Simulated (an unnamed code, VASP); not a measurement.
# TlCl: VASP beside the unnamed code, part 2 of 2

Aim: how closely do two programs agree when they are given the same cell, functional and k mesh? The cell is taken from a series of VASP runs on this material, whose earlier steps may have relaxed, scaled or displaced it; both programs get it as it stands.

VASP 6.6.1 and the unnamed code.

So far. Step 3 (VASP: band structure, LDA, spin-orbit coupling): VASP adds spin-orbit coupling inside the spheres on scalar-relativistic partial waves, which describe the 6p1/2 states imperfectly, so such gaps can be off by a tenth of an eV or more.

## Step 4: Side by side

Known differences besides the potentials themselves: spin-orbit coupling enters by fully relativistic files in the unnamed code and inside the spheres in VASP; the two LDA forms differ slightly; the cutoff is 420 eV in the unnamed code and 400 eV in VASP; VASP's log shows a relativistic correction to its local exchange, the unnamed code's none. Total energies have different zeros and are not compared.

Compared:

```csv
quantity,unnamed code,VASP,difference
pressure (GPa),-2.71,-2.70,-0.01
gap over the path points (eV),1.954,1.989,-0.035
```

Levels at points of the path, from each program's valence-band top (eV; 8 filled, then empty):

```csv
k (reciprocal lattice),unnamed code,VASP
0.000 0.000 0.000,-4.13 -4.13 -1.95 -1.95 -1.77 -1.77 -1.77 -1.77 5.20 5.20 7.36 7.36 7.36 7.36,-4.12 -4.12 -1.96 -1.96 -1.79 -1.79 -1.79 -1.79 5.37 5.37 7.35 7.35 7.35 7.35
0.167 0.000 0.167,-4.42 -4.42 -2.01 -2.01 -1.87 -1.87 -1.15 -1.15 4.04 4.04 5.87 5.87 6.68 6.68,-4.42 -4.42 -2.02 -2.02 -1.89 -1.89 -1.16 -1.16 4.13 4.13 5.90 5.90 6.67 6.67
0.333 0.000 0.333,-4.37 -4.37 -2.26 -2.26 -2.10 -2.10 -1.66 -1.66 3.73 3.73 5.54 5.54 6.45 6.45,-4.37 -4.37 -2.27 -2.27 -2.12 -2.12 -1.66 -1.66 3.79 3.79 5.59 5.59 6.43 6.43
0.500 0.000 0.500,-3.62 -3.62 -3.12 -3.12 -2.38 -2.38 -2.23 -2.23 4.45 4.45 5.70 5.70 6.24 6.24,-3.61 -3.61 -3.13 -3.13 -2.40 -2.40 -2.25 -2.25 4.52 4.52 5.72 5.72 6.22 6.22
0.500 0.083 0.583,-3.84 -3.84 -3.06 -3.06 -2.37 -2.37 -1.91 -1.91 4.34 4.34 5.37 5.37 5.84 5.84,-3.83 -3.83 -3.08 -3.08 -2.39 -2.39 -1.93 -1.93 4.42 4.42 5.36 5.36 5.82 5.82
0.500 0.183 0.683,-4.15 -4.15 -2.88 -2.88 -2.55 -2.55 -1.15 -1.15 3.90 3.90 4.99 4.99 5.18 5.18,-4.15 -4.15 -2.90 -2.90 -2.57 -2.57 -1.16 -1.16 3.98 3.98 4.97 4.97 5.16 5.16
0.500 0.250 0.750,-4.22 -4.22 -2.75 -2.75 -2.69 -2.69 -0.92 -0.92 3.70 3.70 4.90 4.90 5.08 5.08,-4.22 -4.22 -2.76 -2.76 -2.71 -2.71 -0.93 -0.93 3.79 3.79 4.89 4.89 5.06 5.06
0.450 0.300 0.750,-4.25 -4.25 -2.83 -2.83 -2.47 -2.47 -1.04 -1.04 3.73 3.73 4.85 4.85 5.23 5.23,-4.25 -4.25 -2.84 -2.84 -2.49 -2.49 -1.05 -1.05 3.81 3.81 4.84 4.84 5.21 5.21
0.408 0.342 0.750,-4.29 -4.29 -2.88 -2.88 -2.19 -2.19 -1.26 -1.26 3.76 3.76 4.81 4.81 5.45 5.45,-4.29 -4.29 -2.89 -2.89 -2.20 -2.20 -1.27 -1.27 3.83 3.83 4.80 4.80 5.45 5.45
0.350 0.350 0.700,-4.45 -4.45 -2.80 -2.80 -1.97 -1.97 -1.12 -1.12 3.47 3.47 4.71 4.71 5.38 5.38,-4.45 -4.45 -2.82 -2.82 -1.99 -1.99 -1.12 -1.12 3.53 3.53 4.71 4.71 5.38 5.38
```

Among the levels compared at these points, filled levels agree within 23 meV and empty ones within 169 meV. The unnamed code's pressure holds a Pulay correction of 0.02 GPa; VASP's holds none.

## Step 5: Further runs

Further runs change the set-up of one program: the unnamed code's method, potentials or start, or VASP's data sets, cutoff or form of LDA. The table gives the unnamed code less VASP for each quantity, since a change that brings one quantity closer may part another.

```csv
run,pressure (GPa),gap over the path points (eV)
as above,-0.013,-0.035
The unnamed code's all-electron LAPW method,-0.0087,-0.036
```

The further unnamed-code run took 99 s on 2 threads of Arm Neoverse N1, shared host.

## Step 6: VASP: single point, LDA, spin-orbit coupling

With cell and atoms fixed, the geometry can't cause a difference; cores, projectors, grids and the points listed under the comparison can.

Contents of INCAR:

```
SYSTEM = TlCl
PREC = Accurate
ENCUT = 400
EDIFF = 1E-08
NELM = 100
ISMEAR = 0
SIGMA = 0.02
LREAL = .FALSE.
ALGO = Normal
GGA = CA
LNONCOLLINEAR = .TRUE.
MAGMOM = 0 0 0 0 0 0
NBANDS = 32
GGA_COMPAT = .FALSE.
LASPH = .TRUE.
LSORBIT = .TRUE.
LORBIT = 11
LWAVE = .FALSE.
LCHARG = .FALSE.
KPAR = 4
```

Contents of POSCAR:

```
TlCl
1.0
    0.0000000000      3.2195510000      3.2195510000
    3.2195510000      0.0000000000      3.2195510000
    3.2195510000      3.2195510000      0.0000000000
Tl Cl
1 1
Direct
    0.0000000000      0.0000000000      0.0000000000
    0.5000000000      0.5000000000      0.5000000000
```

Contents of KPOINTS:

```
Automatic mesh
0
Gamma
8 8 8
0 0 0
```

Contents of KPOINTS_OPT:

```
points round the band edges
26
Reciprocal
  0.5000000000   0.0000000000   0.0000000000 1
  0.5000000000   0.0000000000   0.0000000000 1
  0.5000000000  -0.0040992596  -0.0040992596 1
  0.5000000000   0.0040992596   0.0040992596 1
  0.4959007404   0.0000000000  -0.0040992596 1
  0.5040992596   0.0000000000   0.0040992596 1
  0.4959007404  -0.0040992596   0.0000000000 1
  0.5040992596   0.0040992596   0.0000000000 1
  0.5000000000  -0.0153722237  -0.0153722237 1
  0.5000000000   0.0153722237   0.0153722237 1
  0.4846277763   0.0000000000  -0.0153722237 1
  0.5153722237   0.0000000000   0.0153722237 1
  0.4846277763  -0.0153722237   0.0000000000 1
  0.5153722237   0.0153722237   0.0000000000 1
  0.5000000000  -0.0040992596  -0.0040992596 1
  0.5000000000   0.0040992596   0.0040992596 1
  0.4959007404   0.0000000000  -0.0040992596 1
  0.5040992596   0.0000000000   0.0040992596 1
  0.4959007404  -0.0040992596   0.0000000000 1
  0.5040992596   0.0040992596   0.0000000000 1
  0.5000000000  -0.0153722237  -0.0153722237 1
  0.5000000000   0.0153722237   0.0153722237 1
  0.4846277763   0.0000000000  -0.0153722237 1
  0.5153722237   0.0000000000   0.0153722237 1
  0.4846277763  -0.0153722237   0.0000000000 1
  0.5153722237   0.0153722237   0.0000000000 1
```

PAW data sets: Tl_d and Cl (LDA family, release 64).

On the command line:

```
$ mpirun -np 4 vasp_ncl
```

Numbers of over 12 decimals in the logs are rounded to 6 here.

The program printed:

```text
[... set-up lines as in an earlier step ...]
 entering main loop
       N       E                     dE             d eps       ncg     rms          rms(c)
[... 12 cycles as in an earlier step ...]
DAV:  13    -0.708130563937E+01   -0.22851E-08   -0.28280E-06  2216   0.963E-03    0.725E-03
DAV:  14    -0.708130563932E+01    0.45020E-10   -0.16349E-06  2224   0.801E-03    0.114E-03
DAV:  15    -0.708130559861E+01    0.40716E-07   -0.18749E-07  2168   0.246E-03    0.110E-03
DAV:  16    -0.708130558928E+01    0.93303E-08   -0.96582E-08  2152   0.180E-03
   1 F= -.70813056E+01 E0= -.70813056E+01  d E =-.438185E-16  mag=    -0.0000    -0.0000    -0.0000
 Start KPOINTS_OPT (optional k-point list driver)
k-point batch [1-26\26]
       N       E                     dE             ncg
DAV:   1    -0.363290979487E+03   -0.12061E+05     1768
DAV:   2    -0.282605427044E+04   -0.24628E+04     1944
DAV:   3    -0.296883254056E+04   -0.14278E+03     2008
DAV:   4    -0.297022030156E+04   -0.13878E+01     1992
[...]
DAV:   8    -0.297024420960E+04   -0.74074E-06     2024
DAV:   9    -0.297024420963E+04   -0.30780E-07     1896
DAV:  10    -0.297024420963E+04   -0.18345E-08     1416
```

Hardware: 4 MPI ranks of Intel Xeon 6975P-C (Granite Rapids), shared host.

Parts of OUTCAR (step 6):

```text
  Total       -1.1243875     -1.1243875     -1.1243875     -0.0000000     -0.0000000     -0.0000000
  in kB      -26.9904832    -26.9904832    -26.9904832     -0.0000000     -0.0000000     -0.0000000
  external PRESSURE =     -26.9904832 kB  Pullay stress =       0.0000000 kB

 POSITION                                       TOTAL-FORCE (eV/Angst)
 -----------------------------------------------------------------------------------
      0.00000      0.00000      0.00000         0.000000     -0.000000      0.000000
      3.21955      3.21955      3.21955         0.000000      0.000000     -0.000000
 -----------------------------------------------------------------------------------
    total drift:                                0.000000      0.000000      0.000000

  FREE ENERGIE OF THE ION-ELECTRON SYSTEM (eV)
  ---------------------------------------------------
  free  energy   TOTEN  =        -7.0813055893 eV

  energy  without entropy=       -7.0813055893  energy(sigma->0) =       -7.08130559

 magnetization (x)
# of ion       s       p       d       tot
------------------------------------------
    1       -0.000   0.000   0.000  -0.000
    2        0.000   0.000   0.000   0.000
--------------------------------------------------
tot         -0.000   0.000   0.000  -0.000

 magnetization (y)
# of ion       s       p       d       tot
------------------------------------------
    1        0.000   0.000   0.000   0.000
    2        0.000   0.000   0.000   0.000
--------------------------------------------------
tot          0.000   0.000   0.000   0.000

 magnetization (z)
# of ion       s       p       d       tot
------------------------------------------
    1        0.000   0.000   0.000   0.000
    2       -0.000   0.000   0.000   0.000
--------------------------------------------------
tot         -0.000   0.000   0.000   0.000

[... 2 parts as in an earlier step ...]

[... 1 further part left out ...]
[key lines of the parts left out:]
E-fermi :   1.4306
```

The run ends at a pressure of -2.70 GPa.

## Step 7: unnamed code: single point, LDA, spin-orbit coupling

The same cell, functional (in two slightly different forms), mesh and smearing now go to the unnamed code, which takes its cutoff from its data sets.

The cell is taken from a series of VASP runs on this material, whose earlier steps may have relaxed, scaled or displaced it; both programs get it as it stands.

Contents of input.yaml:

```yaml
crystal:
  lattice:
    - [0.0, 3.219551, 3.219551]
    - [3.219551, 0.0, 3.219551]
    - [3.219551, 3.219551, 0.0]
  atoms:
    - { symbol: Tl, position: [0.0, 0.0, 0.0] }
    - { symbol: Cl, position: [0.5, 0.5, 0.5] }
hamiltonian:
  xc: lda
  pseudopotentials: { kind: paw_fr }
magnetization:
  noncollinear: true
  spin_orbit: true
kpoints:
  mp_grid: { grid: [8, 8, 8] }
scf:
  occupations: { method: gaussian, width: 0.02 }
  n_extra_bands: 8
output:
  forces: true
  stress: true
  eigenvalues: true
  write_density: true
  write_potential: true
  elf: true
  volumetric_format: npy
```

On the command line:

```
$ dft run input.yaml --threads 2 --pin off --max-ram 4608MiB --backend cpu --events-out ev --progress --plain --runs-dir out
```

The program printed:

```text
[...]
Crystal: 2 atoms, lattice volume = 66.745 Å³
Basis set: ecut = 420 eV, 1291 PW (Γ)
Bands: 28, of which v1, the nominal top of the filled ones, is band 20 counted from 1 (19 counted from 0)
Symmetry: 48 space group operations + 48 with time reversal
[...]
k-points: 29 of 512
[...]
k-point 0: bands = [... 16 lower, 1.5821, 1.5821, 1.5821, 1.5821, 8.5522, 8.5522, 10.7145, 10.7145, ... 4 higher]
  k-point 1: bands = [... 16 lower, 1.6025, 1.6025, 1.8129, 1.8129, 8.0269, 8.0269, 9.6124, 9.6124, ... 4 higher]
  k-point 2: bands = [... 16 lower, 1.6544, 1.6544, 2.3891, 2.3891, 6.8926, 6.8926, 8.4233, 8.4233, ... 4 higher]
  k-point 28: bands = [... 16 lower, 0.6621, 0.6621, 2.4283, 2.4283, 7.0533, 7.0533, 8.2504, 8.2504, ... 4 higher]
[key lines of the parts left out:]
SCF converged after 7 iterations
Magnetization: |M| = 0.0000 μB,  M = (+0.0000, +0.0000, +0.0000) μB
Free energy (F): -12226.325029 eV
Fermi energy:    4.327331 eV
P = ⅓ Tr σ = -2.7138 GPa (-27.138 kbar)
```

It took 12 s on 2 threads of Arm Neoverse N1, shared host; peak memory 0.45 GiB; 22 s of CPU time.

The run ends at a pressure of -2.71 GPa.

## Step 8: Differences

Both answers:

```csv
quantity,unnamed code,VASP,difference
pressure (GPa),-2.71,-2.70,-0.01
gap on the k mesh (eV),1.954,1.989,-0.035
```

A gap on the mesh is an upper bound, since the band edges may lie between its points. The unnamed code's pressure holds a Pulay correction of 0.02 GPa; VASP's holds none.

## Step 9: Other set-ups

Further runs change the set-up of one program: the unnamed code's method, potentials or start, or VASP's data sets, cutoff or form of LDA. The table gives the unnamed code less VASP for each quantity, since a change that brings one quantity closer may part another.

```csv
run,pressure (GPa),gap on the k mesh (eV)
as above,-0.015,-0.035
The unnamed code's all-electron LAPW method,-0.011,-0.035
```

The further unnamed-code run took 70 s on 2 threads of Arm Neoverse N1, shared host.

## Step 10: Outcome

```
difference in gap over the path points (band structure, LDA, spin-orbit coupling) : -0.035 eV
difference in gap on the k mesh (single point, LDA, spin-orbit coupling)          : -0.035 eV
```

The difference in gap over the path points is -0.035 eV (band structure, LDA, spin-orbit coupling), within the 0.08 eV picked in this series as the mark of a large difference. Band structure, LDA, spin-orbit coupling, the unnamed code's all-electron LAPW method: the difference in pressure goes from -0.013 to -0.0087 GPa. Single point, LDA, spin-orbit coupling, the unnamed code's all-electron LAPW method: the difference in pressure goes from -0.015 to -0.011 GPa. 3 further runs of this series are not shown here. How closely two codes agree says nothing of how well the functional describes the real material.

[Lines on the potential files, build, host, timing and source positions are cut from VASP's logs without a mark.]

[Logs are printed without paths, hosts, clocks, repeated set-up lines and the standing remarks that a program may print on its own settings, such as how far it seeks lower states.]

[Hosts, paths, dates, database ids (printed as entryN), source tags and the programs' standing remarks are cut or masked in the printed files.]
